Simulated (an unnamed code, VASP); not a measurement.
# Cross-check of Ga2O3 (partly crystallised Ga2O3) between VASP and the unnamed code

One calculation is typed for both programs; each brings its own data sets. How far apart do they land? Of the first pair: The cell is taken from a series of runs on this material, whose earlier steps may have relaxed, scaled, displaced or heated it; both programs get it as it stands.

Main program and level: unnamed code; plane waves, with VASP 6.6.1 beside it; revPBE.

### 1. Starting point

The cell holds 80 atoms: 32 Ga and 48 O. Its edges and angles: a = 9.332 Å, b = 9.332 Å, c = 9.332 Å, α = 90.0°, β = 90.0°, γ = 90.0°. As first built, before any earlier steps moved the atoms or strained the cell (in the runner's words): 80 atoms (32 Fe, 48 O) placed at random at 4.44 g/cm^3, melted at 5000 K for 10 ps at fixed volume with the Morse and Coulomb pair potential with partial charges (Pedone, Malavasi, Menziani, Cormack and Segre, J. Phys. Chem. B 110, 11780 (2006)). Quenched from 5000 K to 300 K at 20 K/ps and fixed volume, held 10 ps at zero pressure, then minimised at fixed cell. Then Fe was replaced by Ga and the cell scaled by 1.003 (the potential has no terms for the new elements, so the cell is a start for a DFT relaxation).

### 2. VASP: single point, revPBE, pair 1

A single point takes one fixed geometry, so differences don't come from the geometry; what else differs is listed under the comparison.

Lines of VASP's logs that name or quote its potential files are left out.

INCAR

```
SYSTEM = Ga2O3
PREC = Accurate
ENCUT = 520
EDIFF = 1E-06
NELM = 120
ISMEAR = 0
SIGMA = 0.01
LREAL = Auto
ALGO = Normal
GGA = RE
NBANDS = 408
LORBIT = 11
LWAVE = .FALSE.
LCHARG = .FALSE.
ISIF = 2
LASPH = .TRUE.
GGA_COMPAT = .FALSE.
EFERMI = MIDGAP
NCORE = 2
```

POSCAR

```
Ga2O3
1.0
    9.3316700000      0.0000000000      0.0000000000
    0.0000000000      9.3316700000      0.0000000000
    0.0000000000      0.0000000000      9.3316700000
Ga O
32 48
Direct
    0.1374800000      0.8650100000      0.4097500000
    0.0663100000      0.5632400000      0.9342400000
    0.8590900000      0.3285900000      0.4311200000
    0.8578800000      0.0553800000      0.2740500000
    0.3480300000      0.5750800000      0.7865000000
    0.1442600000      0.2869800000      0.4276600000
    0.5098300000      0.9444600000      0.9270300000
    0.8702300000      0.0584900000      0.6061200000
    0.5460200000      0.8234800000      0.5982700000
    0.5605500000      0.8195800000      0.2829600000
    0.1006200000      0.2761000000      0.7705800000
    0.8363100000      0.7810400000      0.4389200000
    0.6021000000      0.5342000000      0.5994400000
    0.1332300000      0.0557900000      0.0639900000
    0.5938200000      0.2551100000      0.0903800000
    0.3508600000      0.0476200000      0.5940200000
    0.5747800000      0.2373200000      0.4523800000
    0.6109700000      0.5726900000      0.9511200000
    0.8332500000      0.7815500000      0.7726500000
    0.3215400000      0.7772200000      0.0990100000
    0.1678700000      0.8823900000      0.7764400000
    0.0702900000      0.5665900000      0.6047800000
    0.3383300000      0.5510800000      0.4386400000
    0.8872000000      0.3166400000      0.1063500000
    0.5914700000      0.5243400000      0.2625300000
    0.8367600000      0.7863800000      0.1067800000
    0.7860700000      0.3669300000      0.7747000000
    0.2774600000      0.3962400000      0.1014900000
    0.3691400000      0.0664100000      0.2583600000
    0.8469000000      0.0544400000      0.9284700000
    0.4152700000      0.2579300000      0.7993200000
    0.0796200000      0.5672400000      0.2642400000
    0.9930300000      0.2156800000      0.2781100000
    0.9427000000      0.7101700000      0.2718000000
    0.4933100000      0.1921500000      0.6214400000
    0.9291100000      0.7038700000      0.6022500000
    0.2061800000      0.9077500000      0.5879000000
    0.2698700000      0.1908700000      0.1152000000
    0.5083600000      0.4343600000      0.4344200000
    0.7137000000      0.8944600000      0.9288800000
    0.2351000000      0.4260400000      0.6031500000
    0.5249400000      0.1895700000      0.2669900000
    0.9704200000      0.9495400000      0.7803200000
    0.2006300000      0.6267500000      0.0891600000
    0.4226200000      0.6694600000      0.2757600000
    0.9164000000      0.6934000000      0.9431200000
    0.2378100000      0.9148000000      0.9575100000
    0.4485500000      0.9217800000      0.7389200000
    0.0218000000      0.4490500000      0.1018600000
    0.0115200000      0.1994800000      0.9496700000
    0.1679800000      0.6695700000      0.7769500000
    0.9580400000      0.9586600000      0.0961900000
    0.2762800000      0.1435800000      0.4271800000
    0.9614000000      0.9552700000      0.4353200000
    0.7492500000      0.3917500000      0.2642600000
    0.6838900000      0.6418600000      0.7588800000
    0.5132200000      0.4374200000      0.7830000000
    0.4706900000      0.9310400000      0.4352500000
    0.4279700000      0.6513200000      0.6073400000
    0.5136800000      0.1542900000      0.9377000000
    0.2470300000      0.1428200000      0.7592700000
    0.2490700000      0.4084000000      0.8925500000
    0.7876900000      0.1682600000      0.7695400000
    0.6700300000      0.6622000000      0.1300200000
    0.6564000000      0.6764100000      0.4400700000
    0.7381000000      0.8965200000      0.2757500000
    0.7594800000      0.1515700000      0.4416400000
    0.9797700000      0.4466400000      0.7727600000
    0.4858200000      0.4334500000      0.0947100000
    0.7319800000      0.8977700000      0.6113800000
    0.2422000000      0.4235800000      0.3003300000
    0.7680000000      0.1504200000      0.1009100000
    0.0095700000      0.2208100000      0.5842400000
    0.2171600000      0.9203700000      0.2384100000
    0.4418000000      0.6937400000      0.9332100000
    0.7446800000      0.3995100000      0.5821300000
    0.7421400000      0.4017500000      0.9674200000
    0.4738300000      0.9218800000      0.1292200000
    0.1751900000      0.6690600000      0.4331200000
    0.0006500000      0.4610700000      0.4332600000
```

KPOINTS

```
Automatic mesh
0
Gamma
1 1 1
0 0 0
```

The projector-augmented-wave data sets are Ga_d and O (PBE family, release 64).

Run with:

```sh
> mpirun -np 8 vasp_gam
```

Numbers of over 12 decimals in the logs are rounded to 6 here.

Output:

```text
[banner, memory and clock lines left out]
running    8 mpi-ranks, on    1 nodes
[...]
|                                                                             |
|               ----> ADVICE to this user running VASP <----                  |
|                                                                             |
|     You enforced a specific xc type in the INCAR file but a different       |
|     [... a line on the potential file left out ...]
|     I HOPE YOU KNOW WHAT YOU ARE DOING!                                     |
|                                                                             |

 LDA part: xc-table for (Slater+PW92), standard interpolation
 POSCAR, INCAR and KPOINTS ok, starting setup
[...]
entering main loop
       N       E                     dE             d eps       ncg     rms          rms(c)
DAV:   1     0.210834954403E+05    0.21083E+05   -0.24291E+05   824   0.376E+03
DAV:   2     0.506259969361E+04   -0.16021E+05   -0.15194E+05   816   0.109E+03
DAV:   3     0.281031122246E+03   -0.47816E+04   -0.44953E+04  1024   0.401E+02
DAV:   4    -0.435475690531E+03   -0.71651E+03   -0.69628E+03   936   0.161E+02
[...]
DAV:  17    -0.438776850885E+03    0.42737E-05   -0.73886E-05  1160   0.652E-02    0.135E-02
DAV:  18    -0.438776850204E+03    0.68180E-06   -0.35383E-05  1000   0.226E-02    0.437E-03
DAV:  19    -0.438776851081E+03   -0.87720E-06   -0.72493E-06   800   0.235E-02
   1 F= -.43877685E+03 E0= -.43877685E+03  d E =0.000000E+00
```

Parts of OUTCAR (step 2):

```text
  Total       72.5281612     57.3569201     31.9876769      7.2818601      2.4980902      2.9156823
  in kB      143.0010192    113.0884596     63.0688868     14.3573668      4.9253894      5.7487400
  external PRESSURE =     106.3861219 kB  Pullay stress =       0.0000000 kB

 POSITION                                       TOTAL-FORCE (eV/Angst)
 -----------------------------------------------------------------------------------
      1.28292      8.07199      3.82365         0.104361     -0.012179      0.027066
      0.61878      5.25597      8.71802        -0.363291      0.267461      0.187323
      8.01674      3.06629      4.02307        -0.016581      0.251696     -0.578905
      8.00545      0.51679      2.55734         0.747611      0.612192     -0.141604
      3.24770      5.36646      7.33936         0.302203     -0.232156      0.179970
      1.34619      2.67800      3.99078        -0.304733      0.037404      0.424005
      4.75757      8.81339      8.65074         0.835964      0.210000     -0.507926
      8.12070      0.54581      5.65611         0.197696      0.552126      0.600279
      5.09528      7.68444      5.58286         0.172541      0.196546     -0.598097
      5.23087      7.64805      2.64049        -0.601482     -0.501174      0.923492
      0.93895      2.57647      7.19080        -0.410404     -0.003205     -0.092940
      7.80417      7.28841      4.09586        -0.131005     -0.663179      0.215083
      5.61860      4.98498      5.59378         0.169431      0.452220      0.034029
      1.24326      0.52061      0.59713        -0.332940      0.463896     -0.338273
[...]
-----------------------------------------------------------------------------------
    total drift:                               -0.012705      0.028487      0.012475

  FREE ENERGIE OF THE ION-ELECTRON SYSTEM (eV)
  ---------------------------------------------------
  free  energy   TOTEN  =      -438.7768510809 eV

  energy  without entropy=     -438.7768510809  energy(sigma->0) =     -438.77685108

[... 3 further parts left out ...]
[key lines of the parts left out:]
E-fermi :   5.5342
```

The run ends at a pressure of 10.64 GPa, with forces up to 1.4 eV/Å.

(Part 1 of 4 ends here.)

[Lines on the potential files, build, host, timing and source positions are cut from VASP's logs without a mark.]

[Logs are printed without paths, hosts, clocks, repeated set-up lines and the standing remarks that a program may print on its own settings, such as how far it seeks lower states.]

[Hosts, paths, dates, database ids (printed as entryN), source tags and the programs' standing remarks are cut or masked in the printed files.]

[VASP runs that did not converge can be left out without a line of their own.]
